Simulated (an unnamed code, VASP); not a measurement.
# Li16S7 (V_S) in two plane-wave programs, part 2 of 2

Wanted: the spread between two codes on one cell, functional and k mesh. The cell is taken from a series of runs on this material, whose earlier steps may have relaxed, scaled, displaced or heated it; both programs get it as it stands.

VASP 6.6.1 and the unnamed code.

So far. Step 2 (VASP: single point, r2SCANh with an exact-exchange …): The run ends at a pressure of -1.63 GPa, with forces up to 0.036 eV/Å.

In doubt: a hybrid run on one k-point, which bears on gaps, levels and energies.

## 3. The unnamed code: single point, r2SCANh with an exact-exchange share of 0.1

Level of this step: the unnamed code beside VASP: Kohn-Sham DFT, plane waves, r2SCANh (unnamed code).

The unnamed code runs on its default PAW (the set named soft_2) files.

The same cell, functional, mesh and smearing now go to the unnamed code.

Input file input.yaml:

```yaml
crystal:
  checkpoint: "../qp2.relax_smeared.run"
  host: checkpoint
total_charge: 2
basis:
  ecutwfc: 500
  xc_grid: 2
hamiltonian:
  xc: r2scanh
kpoints:
  mp_grid: { grid: [1, 1, 1] }
scf:
  occupations: { method: fermi_dirac, width: 0.01 }
  max_iter: 60
output:
  forces: true
  charged_corrections:
    epsilon: 3.94
    static_epsilon: 7.77
    defect_position: [0.5, 0.5, 0.5]
  eigenvalues: true
  eigenstates: { localisation: true }
  populations: true
checkpoint:
  read: "../qp2.relax_smeared.run"
  write: "../qp2.hyb.run"
  compress: false
  write_wavefunctions: false
  write_every: 100000
```

Started as:

```bash
dft run input.yaml --threads 4 --pin off --max-ram 9420MiB --backend cpu --events-out ev --progress --plain --runs-dir out
```

Numbers of over 12 decimals in the logs are rounded to 6 here.

What it wrote:

```text
Warning: checkpoint.read: hamiltonian.xc differs: saved r2scan, current r2scanh; the SCF iterates under this deck's functional from the saved state
crystal.checkpoint: the structure is that of <dir>, a `relax` run, at its step 6: its result, under r2scan at a charge of 2 e; 23 atoms read, 0 with a starting moment; this deck's functional is r2scanh; crystal.structure_sha256 for this input is
Engine: dft, aarch64-unknown-linux-gnu
Pseudopotentials: kind: paw
Pseudopotential: Li, paw, valence charge 3, recommended cutoff 500 eV (meta_gga), Li.paw
Pseudopotential: S, paw, valence charge 6, recommended cutoff 500 eV (meta_gga), S.paw
Functional definition: r2SCANh
  parameter a = 0.1
  parameter k0 = 0.174
  parameter k1 = 0.065
  parameter a1 = 4.9479
  exchange = (1 - a)*r2scan_x(k0 = k0, k1 = k1, a1 = a1) + a*exact_x
  correlation = r2scan_c
Crystal: 23 atoms, lattice volume = 368.545 Å³
Basis set: ecut = 500 eV, 9377 PW (Γ), exchange–correlation on 120×120×120 points (8 copies of the dense FFT grid, shifted against one another)
Bands: 67, of which v1, the nominal top of the filled ones, is band 44 counted from 1 (43 counted from 0)
Symmetry: 1 space group operations
Space group: P1 (ITA 1), of the structure as read, at distance tolerance 7.2e-5 Å
k-points: 1
Non-local potential: Li, projectors of the file, l = 0: 3, l = 1: 2, l = 2: 1
Non-local potential: S, projectors of the file, l = 0: 2, l = 1: 2, l = 2: 2
PAW form: soft (Blöchl's): semilocal exchange-correlation on the pseudo side does not see the compensation charge
PAW frozen core: S, regenerated for the run's functional, and the local potential with it (the file was generated under x = pbe(κ = 0.804, μ = 0.219515), c = pbe(β = 0.066725))
PAW one-centre angular grid: Li, 302 points (default); XC on 327 of its mesh's 2665 points in the sphere
PAW one-centre angular grid: S, 302 points (default); XC on 160 Gauss nodes
Initial density: read from a saved state, or passed on in memory by an earlier SCF of this step, an earlier step, the calling program or the single point that the run made first
Initial wavefunctions: pseudopotential atomic-orbital guess
Functional: x = r2scan, c = r2scan; τ floored in thin density (d = 2e-4 eV/Å³), warm-up for x = 0.9 r2scan + 0.1 exact, c = r2scan; τ floored in thin density (d = 2e-4 eV/Å³)
iter 1 solved again at ethr=9.51e-7 eV; its pass at ethr=1.00e-1 eV (dr2=8.37e-4 eV) is discarded
SCF iter   1: F=—  HF=-9658.911776 eV  |F-HF|=—  |Δ(HF+E_count)|=         —  Δρ=7.67e-5  dr2=3.08e-5  dr2_τ=1.95e-6  ethr=9.51e-7  ⟨swp⟩=17.0  Hψ=737  notcnv=0  reapply=1
preconditioner: auto → none  [insulator: Δε(μ)=2.274 eV  Ē_g=10.368 eV  σ=0.010 eV  W_gap=1.00  n_scr=58 (ndim 8)  ℏωp=14.5 eV  f_vac=0.096  D(μ)=0.00/eV (n_scr^D=0)]
iter 2 solved again at ethr=2.52e-10 eV; its pass at ethr=3.50e-8 eV (dr2=2.22e-7 eV) is discarded
SCF iter   2: F=-9658.911764 eV  HF=-9658.911764 eV  |F-HF|=7.36e-8  |Δ(HF+E_count)|=   1.18e-5  Δρ=9.10e-6  dr2=1.90e-7  dr2_τ=1.82e-7  ethr=2.52e-10  ⟨swp⟩=5.0  Hψ=284  notcnv=0
eigensolver tolerance schedule: the retry pair's looser diagonalisation over-reported the residual by 0.17 of it (diagonalisation noise at 0.17 of the residual, at the tolerance the schedule requests for it); recorded, not acted on — ethr = c·dr2/N_el stays at c = 1.0e-1
SCF 1 stopped early in 2 iterations: F = -9658.911764 eV  dr2 = 1.90e-7
  greatest PAW one-centre occupation: 0.999 electrons in one spin orbital (limit 2), on the Li atom at site 4 (counted from 0), in its partial waves of l = 0
Initial density: handed on by an earlier stage of this run
Initial wavefunctions: those handed on with the density
Functional: x = 0.9 r2scan + 0.1 exact, c = r2scan; τ floored in thin density (d = 2e-4 eV/Å³)
Exchange kernel: α = 0.1000, full range, Wigner–Seitz truncation, v(0) = 1781.9935 eV·Å³, q-mesh 1×1×1, nearest image of the exchange supercell L = 8.05 Å, pair-density grid 30×30×30, without the augmentation charges, whose exchange is taken in its separable form (sized by the pseudopotential files, 48×48×48 at the most)
Frozen-core exchange: fock
SCF iter   1: F=—  HF=-9658.388083 eV  |F-HF|=—  |Δ(HF+E_count)|=         —  Δρ=3.74e-4  dr2=3.01e-4  dr2_τ=9.54e-5  ethr=2.16e-9  ⟨swp⟩=14.0  Hψ=468  notcnv=0
preconditioner: auto → none  [insulator: Δε(μ)=2.896 eV  Ē_g=11.159 eV  σ=0.010 eV  W_gap=1.00  n_scr=58 (ndim 8)  ℏωp=14.5 eV  f_vac=0.096  D(μ)=0.00/eV (n_scr^D=0)]
SCF iter   2: F=—  HF=-9658.388050 eV  |F-HF|=—  |Δ(HF+E_count)|=   3.30e-5  Δρ=1.81e-4  dr2=8.83e-5  dr2_τ=3.85e-6  ethr=2.16e-9  ⟨swp⟩=4.0  Hψ=181  notcnv=0
SCF iter   3: F=—  HF=-9658.388049 eV  |F-HF|=—  |Δ(HF+E_count)|=   1.51e-6  Δρ=1.56e-5  dr2=2.67e-5  dr2_τ=1.18e-7  ethr=2.16e-9  ⟨swp⟩=4.0  Hψ=188  notcnv=0
SCF iter   4: F=—  HF=-9658.388548 eV  |F-HF|=—  |Δ(HF+E_count)|=   4.99e-4  Δρ=2.45e-5  dr2=3.60e-6  dr2_τ=3.89e-8  ethr=2.16e-9  ⟨swp⟩=5.0  Hψ=206  notcnv=0
SCF iter   5: F=—  HF=-9658.388547 eV  |F-HF|=—  |Δ(HF+E_count)|=   7.20e-7  Δρ=8.41e-6  dr2=4.16e-7  dr2_τ=3.07e-8  ethr=2.16e-9  ⟨swp⟩=3.0  Hψ=143  notcnv=0
SCF iter   6: F=—  HF=-9658.388547 eV  |F-HF|=—  |Δ(HF+E_count)|=   6.67e-8  Δρ=2.88e-6  dr2=1.41e-7  dr2_τ=8.31e-10  ethr=3.95e-10  ⟨swp⟩=3.0  Hψ=146  notcnv=0
SCF iter   7: F=-9658.388549 eV  HF=-9658.388549 eV  |F-HF|=2.48e-8  |Δ(HF+E_count)|=   1.21e-6  Δρ=3.03e-6  dr2=5.24e-8  dr2_τ=7.08e-10  ethr=4.24e-11  ⟨swp⟩=5.0  Hψ=215  notcnv=0  defer=3
SCF 2 converged in 7 iterations: F = -9658.388549 eV  dr2 = 5.24e-8
  Residual-converged pass: ⟨swp⟩=2.0  Hψ=107  notcnv=0  max |occ|·‖R‖ = 5.2e-6 eV (tolerance 6.7e-6 eV)  dr2=5.25e-8  dr2_τ=7.16e-10  dr2_onsite=7.93e-10  max |Δocc| = 0.0e0
hybrid outer 1: dexx = +1.930e-4 eV, tail = 2.04e-7 eV
Exchange kernel: α = 0.1000, full range, Wigner–Seitz truncation, v(0) = 1781.9935 eV·Å³, q-mesh 1×1×1, nearest image of the exchange supercell L = 8.05 Å, pair-density grid 30×30×30, without the augmentation charges, whose exchange is taken in its separable form (sized by the pseudopotential files, 48×48×48 at the most)
Frozen-core exchange: fock
SCF iter   1: F=—  HF=-9658.388554 eV  |F-HF|=—  |Δ(HF+E_count)|=         —  Δρ=3.27e-6  dr2=6.16e-8  dr2_τ=1.13e-9  ethr=1.16e-9  ⟨swp⟩=9.0  Hψ=168  notcnv=0
preconditioner: auto → none  [insulator: Δε(μ)=2.896 eV  Ē_g=11.159 eV  σ=0.010 eV  W_gap=1.00  n_scr=58 (ndim 8)  ℏωp=14.5 eV  f_vac=0.097  D(μ)=0.00/eV (n_scr^D=0)]
SCF iter   2: F=-9658.388554 eV  HF=-9658.388554 eV  |F-HF|=4.73e-11  |Δ(HF+E_count)|=   1.15e-8  Δρ=5.29e-7  dr2=8.50e-10  dr2_τ=4.55e-11  ethr=6.85e-11  ⟨swp⟩=3.0  Hψ=131  notcnv=0
SCF 3 converged in 2 iterations: F = -9658.388554 eV  dr2 = 8.50e-10
  Residual-converged pass: ⟨swp⟩=3.0  Hψ=153  notcnv=0  max |occ|·‖R‖ = 8.8e-7 eV (tolerance 1.5e-6 eV)  dr2=8.47e-10  dr2_τ=4.39e-11  dr2_onsite=5.59e-11  max |Δocc| = 0.0e0
hybrid outer 2: dexx = +8.248e-10 eV, tail = 1.95e-9 eV, Δε = 1.30e-4 eV (about 1.99e-5 eV left of the loop's levels), ΔF = 1.27e-4 eV/Å (tail 1.46e-4)
hybrid SCF converged: 2 outer / 9 inner (+2 warm-up), last move |dexx| = 8.25e-10 eV, tail = 1.95e-9 eV
Stability not checked: this state was not tested for a lower state beside it, because the functional holds exact exchange (a hybrid, or Hartree-Fock), whose exchange loop this test does not read (fock_operator; see scf.lower_state_search)
Free energy (F): -9658.388554 eV
Frozen-core exchange: fock
Harris-Foulkes:  -9658.388554 eV  (|F-HF|=4.73e-11)
Internal energy: -9658.388554 eV  (E = F + TS)
E sigma→0 (E₀):  -9658.388554 eV
Fermi energy:    2.763238 eV
--- Per-component energies (eV) ---
  E_band       = -1581.365516
  E_kinetic    = 1113.245289
  E_local      = -3323.886244  (includes V_loc(G=0)·N_el)
  E_nonlocal   = -336.936990
  E_hartree    = 1096.530292
  E_xc         = -738.377264
  E_vxc        = -817.170810  (∫ρ·V_xc dr)
  E_exx        = -119.638948  (= α·E_x^exact, valence–valence)
  E_paw        = -4570.166035  (= ΣΔE_a)
  E_vpaw       = -209.304877  (= ΣTr[D̂ρ^β])
  E_aug_tail   = -0.001634  (compensation charges beyond the density's cutoff)
  E_vtau       = 38.907439  (kinetic-family band-sum trace: ∫τ·v_τ [+ j·A + Jᵃ·Aᵃ] dr)
  E_ewald      = -2778.245022
  E_core_change = -0.911992  (= ΣΔE_core)
  E_smearing   = -0.000000  (= −TS)
  E_closure    = -0.000005  (closes the sum)
  E_deformation_potential = 23.025600  (in the stress; not in F)
  Σ components = -9658.388554   (vs F -9658.388554, Δ=0.00e0)
--- Forces (eV/Å), atoms counted from 1 ---
  atom   1  Li    -0.01376337    -0.00933508    -0.00822654
  atom   2  Li    -0.00200415     0.00043152     0.00706324
  atom   3  S      0.00429897     0.00461354    -0.00228187
  atom   4  Li     0.00743067     0.01281345    -0.01022746
  atom   5  Li    -0.00035426    -0.00001221     0.00385301
  atom   6  S      0.00033115     0.00033542    -0.00006221
  atom   7  Li     0.00569311    -0.01242296     0.01190706
  atom   8  Li    -0.00217713    -0.00308525    -0.00011852
  atom   9  S      0.00009239    -0.00142892    -0.00052422
  atom  10  Li    -0.00003545     0.00498311    -0.00035468
  atom  11  Li     0.01003863    -0.00797698    -0.01253287
  atom  12  S      0.00194372    -0.00026810     0.00357142
  atom  13  Li    -0.01065423     0.00672623     0.00916482
  atom  14  Li     0.00185716    -0.00625599    -0.00011516
  atom  15  S      0.00520722    -0.00097635     0.00072304
  atom  16  Li     0.00574997    -0.00170794     0.00095737
  atom  17  Li    -0.01074671     0.01169106    -0.01147567
  atom  18  S      0.00121297     0.00123619    -0.00032102
  atom  19  Li    -0.00154330     0.00086486    -0.00347384
  atom  20  Li    -0.01075443    -0.01053277     0.01145115
  atom  21  S     -0.00224329    -0.00030190     0.00057250
  atom  22  Li     0.00247865    -0.00082829    -0.00368838
  atom  23  Li     0.01056280     0.01002324     0.00819326
  max |Σ_I F_I| component: 4.05e-3 eV/Å
--- Charged-cell corrections in eV (Makov–Payne, q = +2.000 e, ε = 3.940 of the electrons, 7.770 with the ions) ---
  F (periodic)     = -9658.388554  (uncorrected; the corrections below are reported, never added to it)
  E_corr1          = +2.944613  (monopole, q²α_M/2εL)
  F Makov-Payne    = n/a  (the rows are of the electrons' constant alone; dft place-levels tells what screens the charge)
  no potential alignment in this run, which stands beside a crystal: run the host's input off dft write-host-input, and read the two finished runs by dft place-levels (neither reads a slab, a wire or a sheet, whose cell leaves a vacuum)
--- Band table (eV) ---
  k-point 0: bands = [... 40 lower, 1.0413, 1.3074, 1.3101, 1.3105, 4.2061, 5.9525, 6.3832, 6.3844, ... 19 higher]
--- Löwdin populations: 23 sites ---
  site symbol       q [e]
     0     Li      2.2919
     1     Li      2.3073
     2      S      7.2133
     3     Li      2.2920
     4     Li      2.3072
     5      S      7.1909
     6     Li      2.2918
     7     Li      2.3073
     8      S      7.1908
     9     Li      2.3073
    10     Li      2.2918
    11      S      7.1909
    12     Li      2.2919
    13     Li      2.3073
    14      S      7.1908
    15     Li      2.3073
    16     Li      2.2917
    17      S      7.1908
    18     Li      2.3072
    19     Li      2.2919
    20      S      7.1908
    21     Li      2.3073
    22     Li      2.2918
  spilling = 0.009645 (of n_electrons = 88.000000)
```

Run time: 10 s. Hardware: 4 threads of Arm Neoverse V1, shared host; peak memory 0.69 GiB.

In the SCF lines HF is the Harris–Foulkes energy and dr2 the Hartree energy of the density residual, in eV; the loop may stop once dr2 is under the threshold and the program's other checks hold. Hψ counts applications of the Hamiltonian.

## 4. Comparison

Known differences besides the potentials themselves: exact exchange at q = 0 is treated differently, which shows on coarse meshes; VASP keeps PBE cores, the unnamed code makes them for the functional; the cutoff is 500 eV in the unnamed code and 650 eV in VASP (PREC = Accurate, projectors in real space); VASP takes a coarser grid for exact exchange (PRECFOCK = Fast). Total energies have different zeros and are not compared.

Compared:

```
              quantity  unnamed  VASP  difference
gap on the k mesh (eV)   2.896  2.923      -0.027
```

The largest component of a force difference here is 29 meV/Å. A gap on the mesh is an upper bound, since the band edges may lie between its points. The cell carries a charge of +2 e against a uniform background, so its pressure also hangs on how the neutralising background is counted, and in a defect's cell a gap may be the spacing between its levels.

## 5. What came out

| Quantity | Value |
| --- | --- |
| difference in gap on the k mesh (single point, r2SCANh with an exact-exchange share of 0.1) | -0.027 eV |
| r.m.s. force difference (single point, r2SCANh with an exact-exchange share of 0.1) | 7.6 meV/Å |

**Reading.** The r.m.s. force difference is 7.6 meV/Å (single point, r2SCANh with an exact-exchange share of 0.1), within the 12 meV/Å picked in this series as the mark of a large difference. How closely two codes agree says nothing of how well the functional describes the real material.

[Lines on the potential files, build, host, timing and source positions are cut from VASP's logs without a mark.]

[Logs are printed without paths, hosts, clocks, repeated set-up lines and the standing remarks that a program may print on its own settings, such as how far it seeks lower states.]

[Hosts, paths, dates, database ids (printed as entryN), source tags and the programs' standing remarks are cut or masked in the printed files.]

[VASP runs that did not converge can be left out without a line of their own.]
